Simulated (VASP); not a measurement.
# SiC: convergence, NMR shieldings and orbital susceptibility

SiC, F-43m (no. 216), 2 atoms in the cell. LDA, GIPAW shieldings; PAW potentials Si, C (LDA set). VASP 6.6.1.

Wanted: orbital susceptibility within 0.5 1e-6 cm³ per mole of cells/atom.

POSCAR:
```
SiC
1.0
    0.0000000000      2.1790000000      2.1790000000
    2.1790000000      0.0000000000      2.1790000000
    2.1790000000      2.1790000000      0.0000000000
Si C
1 1
Direct
    0.0000000000      0.0000000000      0.0000000000
    0.7500000000      0.7500000000      0.7500000000
```

The series start from ENCUT (eV): 600; k mesh: 11 × 11 × 11; EDIFF (eV): 1e-8; PREC: Accurate; LNMR_SYM_RED: yes. Each series keeps the choices made before it, and each single choice may use up half of a tolerance.

## ENCUT (eV)

| ENCUT (eV) | Orbital susceptibility (1e-6 cm³ per mole of cells/atom) | Time (s) |
|---|---|---|
| 400 | -6.65 | 70 |
| 500 | -6.63 | 68 |
| 600 | -6.63 | 176 |
| 700 | -6.63 | 170 |
| 800 | -6.63 | 177 |
| 1000 (reference) | -6.63 | 162 |

Chosen: 400, the loosest value from which every tighter one stays within half of the tolerance.

## k mesh

| k mesh | Orbital susceptibility (1e-6 cm³ per mole of cells/atom) | Time (s) |
|---|---|---|
| 5 × 5 × 5 | -48.47 | 14 |
| 6 × 6 × 6 | -31.19 | 20 |
| 7 × 7 × 7 | -20.48 | 25 |
| 9 × 9 × 9 | -10.12 | 42 |
| 11 × 11 × 11 | -6.65 | 70 |
| 13 × 13 × 13 | -5.56 | 97 |
| 15 × 15 × 15 (reference) | -5.25 | 138 |

Chosen: 15 × 15 × 15; the next looser run is off by more than half of the tolerance, so convergence isn't shown beyond this value.

## EDIFF (eV)

| EDIFF (eV) | Orbital susceptibility (1e-6 cm³ per mole of cells/atom) | Time (s) |
|---|---|---|
| 0.0001 | -5.09 | 89 |
| 1e-5 | -4.97 | 104 |
| 1e-6 | -4.97 | 114 |
| 1e-7 | -5.20 | 237 |
| 1e-8 (reference) | -5.25 | 138 |

Chosen: 1e-7.

## PREC

| PREC | Orbital susceptibility (1e-6 cm³ per mole of cells/atom) | Time (s) |
|---|---|---|
| Accurate | -5.20 | 237 |
| Normal | -5.20 | 86 |

Chosen: Normal, the fastest of those that stay within half of the tolerance.

## LNMR_SYM_RED

| LNMR_SYM_RED | Orbital susceptibility (1e-6 cm³ per mole of cells/atom) | Time (s) |
|---|---|---|
| yes | -5.20 | 86 |
| no | -5.20 | 81 |

Chosen: yes; no other choice that stays within half of the tolerance saves 30 % of the time.

## All choices together

| Input | Orbital susceptibility (1e-6 cm³ per mole of cells/atom) | Time (s) |
|---|---|---|
| defaults but for LCHIMAG, on a 9 × 9 × 9 mesh (naive) | -9.96 | 12 |
| chosen settings | -5.20 | 86 |
| reference settings throughout | -5.24 | 683 |

The chosen settings stay within the tolerance of the reference run, but the reference itself isn't shown to be converged in: k mesh.

## The input

INCAR:
```
SYSTEM = SiC
GGA      = CA             ! functional
PREC     = Normal         ! precision mode
ENCUT    = 400            ! plane-wave cutoff, eV
EDIFF    = 1E-7           ! SCF threshold, eV
LREAL    = .FALSE.        ! projectors in reciprocal space
LASPH    = .TRUE.         ! aspherical terms in the spheres
ALGO     = Normal         ! electronic algorithm
NELM     = 120            ! most SCF steps
LWAVE    = .FALSE.        ! write WAVECAR
LCHARG   = .FALSE.        ! write CHGCAR
LCHIMAG  = .TRUE.       
LNMR_SYM_RED= .TRUE.       
NLSPLINE = .TRUE.       
ISMEAR   = 0              ! smearing method
SIGMA    = 0.01           ! smearing width, eV
KPAR     = 2             
```

KPOINTS:
```
Automatic mesh
0
Gamma
  15 15 15
  0 0 0
```

Commands:
```
cat potpaw_LDA.64/Si/POTCAR potpaw_LDA.64/C/POTCAR > POTCAR
mpirun -np 2 vasp_std > vasp.out
```

Limits: The pGv and vGv forms of the susceptibility differ by more than 5 %, and the shieldings take over part of that uncertainty through the G = 0 term.

The chosen input took VASP 6.6.1 86 s on 2 cores (Intel Xeon Platinum 8259CL @ 2.50GHz (Skylake/Cascade Lake)), a shared host.

## An input that fails: the Gamma-only program

VASP's message: The Gamma-only version (vasp_gam) does not support the use of LCHIMAG = .TRUE.. Please use vasp_std or vasp_ncl.

k mesh: 11 × 11 × 11 becomes 1 × 1 × 1.

Changes against the starting input:
```
- KPAR = 2
- vasp_std
+ vasp_gam
```
